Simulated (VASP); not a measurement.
# Band-edge properties of GaN, part 6 of 8

Aim: the gap of GaN, the masses at its band edges and their response to strain. The start is a computed cell from the Materials Project.

VASP 6.6.1, plane waves and PAW; the level of theory is named at each step.

So far, least gap on mesh and path (eV): step 3 (bands on a dense mesh, LDA) 0.212; step 5 (bands with spin-orbit coupling, LDA, spin-orbit coupling) 0.211; step 8 (bands on the mesh of the strain series, LDA) 0.211.

## 10. Bands of the strained cell, strain hydrostatic -0.5 %

Level of this step: LDA; plane waves and PAW (Ga_d, N) (VASP).

The gap is read at the strained, relaxed geometry.

INCAR reads:

```
SYSTEM = GaN
PREC = Accurate
ENCUT = 520
EDIFF = 1E-06
NELM = 100
ISMEAR = 0
SIGMA = 0.02
LREAL = .FALSE.
ALGO = Normal
GGA = CA
NBANDS = 21
LORBIT = 11
LWAVE = .FALSE.
LCHARG = .FALSE.
KPAR = 4
ISIF = 2
```

POSCAR reads:

```
GaN
1.0
    0.0000000000      2.1245588250      2.1245588250
    2.1245588250      0.0000000000      2.1245588250
    2.1245588250      2.1245588250      0.0000000000
Ga N
1 1
Direct
    0.0000000000      0.0000000000      0.0000000000
    0.5000000000      0.5000000000      0.5000000000
```

KPOINTS reads:

```
Automatic mesh
0
Gamma
12 12 12
0 0 0
```

KPOINTS_OPT reads:

```
Line mode
16
Line-mode
Reciprocal
  0.00000000   0.00000000   0.00000000 GAMMA
  0.50000000   0.00000000   0.50000000 X

  0.50000000   0.00000000   0.50000000 X
  0.50000000   0.25000000   0.75000000 W

  0.50000000   0.25000000   0.75000000 W
  0.37500000   0.37500000   0.75000000 K

  0.37500000   0.37500000   0.75000000 K
  0.00000000   0.00000000   0.00000000 GAMMA

  0.00000000   0.00000000   0.00000000 GAMMA
  0.50000000   0.50000000   0.50000000 L

  0.50000000   0.50000000   0.50000000 L
  0.62500000   0.25000000   0.62500000 U

  0.62500000   0.25000000   0.62500000 U
  0.50000000   0.25000000   0.75000000 W

  0.50000000   0.25000000   0.75000000 W
  0.50000000   0.50000000   0.50000000 L

  0.50000000   0.50000000   0.50000000 L
  0.37500000   0.37500000   0.75000000 K

  0.62500000   0.25000000   0.62500000 U
  0.50000000   0.00000000   0.50000000 X
```

The projector-augmented-wave data sets are Ga_d and N (LDA family, release 64).

The run is started by

```console
$ mpirun -np 4 vasp_std
```

Log:

```text
[... set-up lines as in an earlier step ...]
 entering main loop
       N       E                     dE             d eps       ncg     rms          rms(c)
DAV:   1     0.978289623915E+02    0.97829E+02   -0.84046E+03  3765   0.158E+03
DAV:   2    -0.676887681153E+01   -0.10460E+03   -0.94630E+02  3152   0.329E+02
DAV:   3    -0.147673595613E+02   -0.79985E+01   -0.79123E+01  3460   0.650E+01
DAV:   4    -0.148498169926E+02   -0.82457E-01   -0.82432E-01  3442   0.685E+00
DAV:   5    -0.148502966819E+02   -0.47969E-03   -0.47968E-03  3514   0.525E-01    0.708E+00
DAV:   6    -0.131150363021E+02    0.17353E+01   -0.30116E+00  4450   0.303E+01    0.239E+00
DAV:   7    -0.130855727718E+02    0.29464E-01   -0.18293E-01  3230   0.380E+00    0.149E+00
DAV:   8    -0.130610983368E+02    0.24474E-01   -0.46127E-02  3745   0.165E+00    0.613E-01
DAV:   9    -0.130586887888E+02    0.24095E-02   -0.53923E-03  3369   0.104E+00    0.145E-01
DAV:  10    -0.130586423758E+02    0.46413E-04   -0.51533E-04  3521   0.151E-01    0.101E-01
DAV:  11    -0.130586282139E+02    0.14162E-04   -0.21808E-05  3627   0.377E-02    0.187E-02
DAV:  12    -0.130586282038E+02    0.10087E-07   -0.15650E-07  2699   0.497E-03
   1 F= -.13058628E+02 E0= -.13058628E+02  d E =-.170613E-26
 Start KPOINTS_OPT (optional k-point list driver)
k-point batch [1-72\160]
       N       E                     dE             ncg
DAV:   1     0.416309753910E+04   -0.41130E+05     3769
DAV:   2    -0.332084453054E+04   -0.74839E+04     3092
DAV:   3    -0.389428045514E+04   -0.57344E+03     3461
DAV:   4    -0.390023990443E+04   -0.59594E+01     3460
DAV:   5    -0.390027450503E+04   -0.34601E-01     3592
DAV:   6    -0.390027513843E+04   -0.63340E-03     3632
DAV:   7    -0.390027515385E+04   -0.15416E-04     3500
DAV:   8    -0.390027515429E+04   -0.44066E-06     2670
[...]
k-point batch [145-160\160]
       N       E                     dE             ncg
DAV:   1     0.479036785847E+05   -0.13240E+05      812
DAV:   2     0.462687735416E+05   -0.16349E+04      693
DAV:   3     0.461516890178E+05   -0.11708E+03      800
DAV:   4     0.461505505709E+05   -0.11384E+01      808
DAV:   5     0.461505427131E+05   -0.78578E-02      796
DAV:   6     0.461505425342E+05   -0.17885E-03      890
DAV:   7     0.461505425297E+05   -0.45139E-05      769
DAV:   8     0.461505425296E+05   -0.86700E-07      688
```

Elapsed: 7.8 s, on 4 MPI ranks of Intel Xeon Platinum 8488C (Sapphire Rapids), shared host; peak memory 0.61 GiB.

OUTCAR, selected parts (step 10):

```text
   NELECT =      18.0000    total number of electrons

 E-fermi :   7.6294

 k-point     1 :       0.0000    0.0000    0.0000
  band No.  band energies     occupation
    ...
      5      -6.5292      2.00000
      6      -6.5292      2.00000
      7       6.9684      2.00000
      8       6.9684      2.00000
      9       6.9684      2.00000
     10       9.6007      0.00000
     11      22.0391      0.00000
     12      22.0391      0.00000
     13      22.0391      0.00000
     14      22.7779      0.00000
    ...

  Total       -1.1448039     -1.1448039     -1.1448039     -0.0000000     -0.0000000      0.0000000
  in kB      -95.6324742    -95.6324742    -95.6324742     -0.0000000     -0.0000000      0.0000000
  external PRESSURE =     -95.6324742 kB  Pullay stress =       0.0000000 kB

 POSITION                                       TOTAL-FORCE (eV/Angst)
 -----------------------------------------------------------------------------------
      0.00000      0.00000      0.00000         0.000000     -0.000000     -0.000000
      2.12456      2.12456      2.12456        -0.000000      0.000000      0.000000
 -----------------------------------------------------------------------------------
    total drift:                                0.000000     -0.000000     -0.000000

  FREE ENERGIE OF THE ION-ELECTRON SYSTEM (eV)
  ---------------------------------------------------
  free  energy   TOTEN  =       -13.0586282038 eV

  energy  without entropy=      -13.0586282038  energy(sigma->0) =      -13.05862820

[... 8 parts as in an earlier step ...]

[... 9 further parts left out ...]
```

Numbers from this step:

| Quantity | Value |
| --- | --- |
| bands | 21 |
| Fermi energy | 7.629 eV |
| pressure | -9.563 GPa |
| least gap on mesh and path | 0.3036 eV |
| least direct gap on mesh and path | 2.632 eV |
| valence top at k | 0.175, 0.175, 0.35 |
| conduction bottom at k | 0.5, 0, 0.5 |

The electronic bands at the labelled points (eV, zero at the valence-band top; v1 is the highest filled band, c1 the lowest empty one):

| point | v3 | v2 | v1 | c1 | c2 |
| --- | --- | --- | --- | --- | --- |
| Γ | -0.52 | -0.52 | -0.52 | 2.11 | 14.55 |
| 0.47 of the way | -3.50 | -1.68 | -1.68 | 4.64 | 8.76 |
| X | -7.07 | -3.03 | -3.03 | 0.30 | 7.73 |
| 0.53 of the way | -6.52 | -4.15 | -3.89 | 2.64 | 8.69 |
| W | -5.31 | -5.31 | -4.70 | 4.84 | 9.57 |
| 0.53 of the way | -5.93 | -5.60 | -3.14 | 3.85 | 8.98 |
| K | -6.11 | -5.77 | -2.12 | 2.92 | 8.77 |
| 0.47 of the way | -5.25 | -2.70 | -0.04 | 6.29 | 7.72 |
| Γ | -0.52 | -0.52 | -0.52 | 2.11 | 14.55 |
| 0.53 of the way | -5.11 | -0.37 | -0.37 | 4.78 | 9.23 |
| L | -8.27 | -0.18 | -0.18 | 4.58 | 8.79 |
| 0.47 of the way | -7.77 | -2.49 | -0.89 | 5.24 | 7.02 |
| U | -6.11 | -5.77 | -2.12 | 2.92 | 8.77 |
| 0.47 of the way | -5.93 | -5.60 | -3.14 | 3.85 | 8.98 |
| W | -5.31 | -5.31 | -4.70 | 4.84 | 9.57 |
| 0.47 of the way | -7.38 | -3.31 | -1.82 | 5.41 | 7.10 |
| L | -8.27 | -0.18 | -0.18 | 4.58 | 8.79 |
| 0.47 of the way | -7.77 | -2.49 | -0.89 | 5.24 | 7.02 |
| K | -6.11 | -5.77 | -2.12 | 2.92 | 8.77 |
| jump to U | -6.11 | -5.77 | -2.12 | 2.92 | 8.77 |
| 0.47 of the way | -6.78 | -4.31 | -2.75 | 1.47 | 8.23 |
| X | -7.07 | -3.03 | -3.03 | 0.30 | 7.73 |

Of the projections kept (Ga, N), the largest for each band there; the rest of the weight can lie on other orbitals:

| point | v3 | v2 | v1 | c1 | c2 |
| --- | --- | --- | --- | --- | --- |
| Γ | N 0.88 | N 0.88 | N 0.88 | N 0.52 | Ga 1.00 |
| X | N 0.51 | N 0.70 | N 0.70 | Ga 0.90 | Ga 1.00 |
| W | N 0.55 | N 0.55 | Ga 0.65 | Ga 0.54 | Ga 0.88 |
| K | N 0.52 | Ga 0.61 | N 0.71 | Ga 0.79 | N 0.55 |
| Γ | N 0.88 | N 0.88 | N 0.88 | N 0.52 | Ga 1.00 |
| L | Ga 0.69 | N 0.82 | N 0.82 | Ga 0.62 | Ga 1.00 |

The electronic bands as a text plot (rows in eV, shown from -8.0 to 6.3 only):

```
    6.0 |                   ++                        +
    5.4 |                  +  +            ++        + +  +
    4.8 |   +        ++        +      +++++      ++++   ++ +
    4.2 |  + +         +  +          +       +              +
    3.6 | +         +    +      +   +         + +
    3.0 |     +         +                      +             +
    2.4 |+                       + +                          +
    1.8 |      +   +              +
    1.2 |                                                      +
    0.6 |       + +                                             +
    0.0 |        +           ***        ***             *
   -0.6 |**                **   ********   *          ** **
   -1.1 |  **             *    *   *       ***       * *   *
   -1.7 | *  *           *    * *             *       *   * **
   -2.3 |  *  **        *           *       *  *              *
   -2.9 |   *   ***          *                  *   **     *   **
   -3.5 |         **   *    *  *     *             *
   -4.1 |    *      *      *  *              *   *  *          *
   -4.7 |     *      **                           **        *
   -5.3 |      *      **  *  *        *       *  **           *
   -5.9 |            * ***  *                  ***           *
   -6.5 |       *  **     **           *      *    *         **
   -7.1 |        **                          *      *       *  **
   -7.7 |                               *   *        **    *
         Γ       X    W  K        Γ      L     U  W     L   K|U X
```

The path shows an indirect gap of 0.30 eV (valence top between K and Γ, conduction bottom at X). The least direct gap is 2.63 eV.

## 11. Strained cell, atoms relaxed, strain hydrostatic 0.5 %

Changes to INCAR since step 10:

```diff
@@ -10,3 +10,3 @@
 GGA = CA
-NBANDS = 21
+NBANDS = 15
 LORBIT = 11
@@ -15,2 +15,5 @@
 KPAR = 4
+IBRION = 2
+NSW = 30
 ISIF = 2
+EDIFFG = -0.003
```

POSCAR reads:

```
GaN
1.0
    0.0000000000      2.1459111750      2.1459111750
    2.1459111750      0.0000000000      2.1459111750
    2.1459111750      2.1459111750      0.0000000000
Ga N
1 1
Direct
    0.0000000000      0.0000000000      0.0000000000
    0.5000000000      0.5000000000      0.5000000000
```

KPOINTS is that of step 10.

The run is started by

```console
$ mpirun -np 4 vasp_std
```

Log:

```text
[... set-up lines as in an earlier step ...]
 entering main loop
       N       E                     dE             d eps       ncg     rms          rms(c)
DAV:   1     0.750903782423E+02    0.75090E+02   -0.94455E+03  2440   0.222E+03
DAV:   2    -0.983564759745E+01   -0.84926E+02   -0.79116E+02  2455   0.326E+02
DAV:   3    -0.147238519445E+02   -0.48882E+01   -0.48680E+01  2433   0.675E+01
DAV:   4    -0.147655231311E+02   -0.41671E-01   -0.41665E-01  2715   0.651E+00
[...]
DAV:  10    -0.130132696860E+02    0.23847E-04   -0.56065E-04  2583   0.208E-01    0.102E-01
DAV:  11    -0.130132621989E+02    0.74870E-05   -0.19806E-05  2708   0.438E-02    0.137E-02
DAV:  12    -0.130132623787E+02   -0.17977E-06   -0.99532E-07  1966   0.865E-03
   1 F= -.13013262E+02 E0= -.13013262E+02  d E =-.130133E+02
[...]
reached required accuracy - stopping structural energy minimisation
```

Elapsed: 3.2 s, on 4 MPI ranks; peak memory 0.52 GiB; 10 s of CPU time.

Parts of OUTCAR (step 11):

```text
  Total       -1.8688022     -1.8688022     -1.8688022      0.0000000      0.0000000     -0.0000000
  in kB     -151.4986257   -151.4986257   -151.4986257      0.0000000      0.0000000     -0.0000000
  external PRESSURE =    -151.4986257 kB  Pullay stress =       0.0000000 kB

 POSITION                                       TOTAL-FORCE (eV/Angst)
 -----------------------------------------------------------------------------------
      0.00000      0.00000      0.00000         0.000000      0.000000     -0.000000
      2.14591      2.14591      2.14591         0.000000      0.000000      0.000000
 -----------------------------------------------------------------------------------
    total drift:                                0.000000     -0.000000     -0.000000

  FREE ENERGIE OF THE ION-ELECTRON SYSTEM (eV)
  ---------------------------------------------------
  free  energy   TOTEN  =       -13.0132623787 eV

  energy  without entropy=      -13.0132623738  energy(sigma->0) =      -13.01326238

[... 2 parts as in an earlier step ...]

[... 2 further parts left out ...]
[key lines of the parts left out:]
E-fermi :   7.1814
```

The forces vanish from the start, and no atom moves.

## 12. Bands of the strained cell, strain hydrostatic 0.5 %

Changes to INCAR since step 11:

```diff
@@ -10,3 +10,3 @@
 GGA = CA
-NBANDS = 15
+NBANDS = 21
 LORBIT = 11
@@ -15,5 +15,2 @@
 KPAR = 4
-IBRION = 2
-NSW = 30
 ISIF = 2
-EDIFFG = -0.003
```

POSCAR is that of step 11.

KPOINTS is that of step 11.

KPOINTS_OPT is that of step 10.

The run is started by

```console
$ mpirun -np 4 vasp_std
```

Log:

```text
[... set-up lines as in an earlier step ...]
 entering main loop
       N       E                     dE             d eps       ncg     rms          rms(c)
DAV:   1     0.970938136979E+02    0.97094E+02   -0.83285E+03  3745   0.159E+03
DAV:   2    -0.672503398614E+01   -0.10382E+03   -0.93946E+02  3161   0.326E+02
DAV:   3    -0.146838680241E+02   -0.79588E+01   -0.78818E+01  3511   0.644E+01
DAV:   4    -0.147655263575E+02   -0.81658E-01   -0.81636E-01  3420   0.679E+00
[...]
DAV:  10    -0.130132752216E+02    0.18152E-04   -0.48003E-04  3569   0.148E-01    0.123E-01
DAV:  11    -0.130132623742E+02    0.12847E-04   -0.16183E-05  3566   0.281E-02    0.230E-02
DAV:  12    -0.130132621736E+02    0.20059E-06   -0.45068E-07  2356   0.580E-03
   1 F= -.13013262E+02 E0= -.13013262E+02  d E =-.447706E-08
 Start KPOINTS_OPT (optional k-point list driver)
k-point batch [1-72\160]
       N       E                     dE             ncg
DAV:   1     0.357869709634E+04   -0.39600E+05     3724
DAV:   2    -0.378601416447E+04   -0.73647E+04     3132
DAV:   3    -0.432169311966E+04   -0.53568E+03     3507
DAV:   4    -0.432703596193E+04   -0.53428E+01     3441
DAV:   5    -0.432706970959E+04   -0.33748E-01     3525
DAV:   6    -0.432707043085E+04   -0.72126E-03     3521
DAV:   7    -0.432707045042E+04   -0.19574E-04     3563
DAV:   8    -0.432707045096E+04   -0.53809E-06     2647
[...]
k-point batch [145-160\160]
       N       E                     dE             ncg
DAV:   1     0.477974191028E+05   -0.13581E+05      825
DAV:   2     0.461060550691E+05   -0.16914E+04      690
DAV:   3     0.459756881595E+05   -0.13037E+03      836
DAV:   4     0.459743583174E+05   -0.13298E+01      777
DAV:   5     0.459743495103E+05   -0.88071E-02      825
DAV:   6     0.459743493366E+05   -0.17368E-03      805
DAV:   7     0.459743493315E+05   -0.50451E-05      849
DAV:   8     0.459743493314E+05   -0.10807E-06      680
```

Wall time 7.6 s (4 MPI ranks); peak memory 0.61 GiB.

OUTCAR, selected parts (step 12):

```text
  Total       -1.8785707     -1.8785707     -1.8785707      0.0000000     -0.0000000     -0.0000000
  in kB     -152.2905293   -152.2905293   -152.2905293      0.0000000     -0.0000000     -0.0000000
  external PRESSURE =    -152.2905293 kB  Pullay stress =       0.0000000 kB

 POSITION                                       TOTAL-FORCE (eV/Angst)
 -----------------------------------------------------------------------------------
      0.00000      0.00000      0.00000         0.000000      0.000000      0.000000
      2.14591      2.14591      2.14591         0.000000      0.000000     -0.000000
 -----------------------------------------------------------------------------------
    total drift:                                0.000000     -0.000000     -0.000000

  FREE ENERGIE OF THE ION-ELECTRON SYSTEM (eV)
  ---------------------------------------------------
  free  energy   TOTEN  =       -13.0132621736 eV

  energy  without entropy=      -13.0132621691  energy(sigma->0) =      -13.01326217

[... 2 parts as in an earlier step ...]

[... 1 further part left out ...]
[key lines of the parts left out:]
E-fermi :   7.1811
```

Electronic bands along the path, in eV, zero at the valence-band top; v1 is the highest filled band, c1 the lowest empty one:

| point | v3 | v2 | v1 | c1 | c2 |
| --- | --- | --- | --- | --- | --- |
| Γ | -0.49 | -0.49 | -0.49 | 1.77 | 14.38 |
| 0.47 of the way | -3.52 | -1.61 | -1.61 | 4.39 | 8.52 |
| X | -6.84 | -2.92 | -2.92 | 0.12 | 7.70 |
| 0.47 of the way | -6.43 | -3.92 | -3.58 | 2.03 | 8.42 |
| W | -5.14 | -5.14 | -4.63 | 4.61 | 9.30 |
| 0.53 of the way | -5.74 | -5.48 | -3.05 | 3.66 | 8.81 |
| K | -5.92 | -5.65 | -2.05 | 2.74 | 8.61 |
| 0.53 of the way | -4.67 | -2.13 | 0.00 | 5.48 | 8.35 |
| Γ | -0.49 | -0.49 | -0.49 | 1.77 | 14.38 |
| 0.47 of the way | -4.38 | -0.39 | -0.39 | 4.34 | 9.33 |
| L | -8.12 | -0.18 | -0.18 | 4.46 | 8.62 |
| 0.53 of the way | -7.45 | -2.92 | -1.03 | 4.72 | 7.15 |
| U | -5.92 | -5.65 | -2.05 | 2.74 | 8.61 |
| 0.47 of the way | -5.74 | -5.48 | -3.05 | 3.66 | 8.81 |
| W | -5.14 | -5.14 | -4.63 | 4.61 | 9.30 |
| 0.53 of the way | -7.44 | -2.76 | -1.39 | 5.43 | 6.55 |
| L | -8.12 | -0.18 | -0.18 | 4.46 | 8.62 |
| 0.47 of the way | -7.61 | -2.43 | -0.86 | 5.06 | 6.82 |
| K | -5.92 | -5.65 | -2.05 | 2.74 | 8.61 |
| jump to U | -5.92 | -5.65 | -2.05 | 2.74 | 8.61 |
| 0.47 of the way | -6.57 | -4.20 | -2.66 | 1.30 | 8.16 |
| X | -6.84 | -2.92 | -2.92 | 0.12 | 7.70 |

Of the projections kept (Ga, N), the largest for each band there; the rest of the weight can lie on other orbitals:

| point | v3 | v2 | v1 | c1 | c2 |
| --- | --- | --- | --- | --- | --- |
| Γ | N 0.88 | N 0.88 | N 0.88 | N 0.51 | Ga 1.00 |
| X | N 0.52 | N 0.70 | N 0.70 | Ga 0.90 | Ga 1.00 |
| W | N 0.56 | N 0.56 | Ga 0.65 | Ga 0.53 | Ga 0.88 |
| K | N 0.53 | Ga 0.61 | N 0.72 | Ga 0.79 | N 0.55 |
| Γ | N 0.88 | N 0.88 | N 0.88 | N 0.51 | Ga 1.00 |
| L | Ga 0.69 | N 0.83 | N 0.83 | Ga 0.63 | Ga 1.00 |

The electronic bands as a text plot (rows in eV, shown from -8.0 to 6.1 only):

```
    5.8 |                   ++                        +
    5.2 |                  +               ++        + +  +
    4.6 |   +         +       +       +++++       +++   ++ +
    4.1 |            + +  +    +     +       +   +
    3.5 |  + +      +    +          +         + +           +
    2.9 | +   +         +       +              +             +
    2.3 |                        + +                          +
    1.7 |+     +   +              +
    1.1 |                                                      +
    0.5 |       + +
   -0.1 |        +           ****      ****             **      +
   -0.6 |***               **   *******    **         ** **
   -1.2 |   *             *    *   *       * *       *    ***
   -1.8 | ** **          *    * *             **      *      *
   -2.4 |      *        *    *      *       *       *         *
   -3.0 |   *   ***    *                        *    *     *   **
   -3.6 |          *        *  *     *       *     *
   -4.2 |    **     * *    *  *                  *  *       *  *
   -4.8 |            *                *           **
   -5.4 |      *     ******  *                * ***          **
   -5.9 |           *  ***  *                  **  *         *
   -6.5 |       * **      **           *      *     *         **
   -7.1 |        *                      *    *              *   *
   -7.7 |                                  **        ***  **
         Γ       X    W  K        Γ      L     U  W     L   K|U X
```

The path shows an indirect gap of 0.12 eV (valence top between K and Γ, conduction bottom at X). The least direct gap is 2.27 eV.

(Continued in part 7 of 8.)

[Lines on the potential files, build, host, timing and source positions are cut from VASP's logs without a mark.]

[Logs are printed without paths, hosts, clocks, repeated set-up lines and the standing remarks that a program may print on its own settings, such as how far it seeks lower states.]

[Hosts, paths, dates, database ids (printed as entryN), source tags and the programs' standing remarks are cut or masked in the printed files.]

[In band tables of VASP the shares of atoms and orbitals are scaled to a sum of 1 inside the atoms' spheres.]
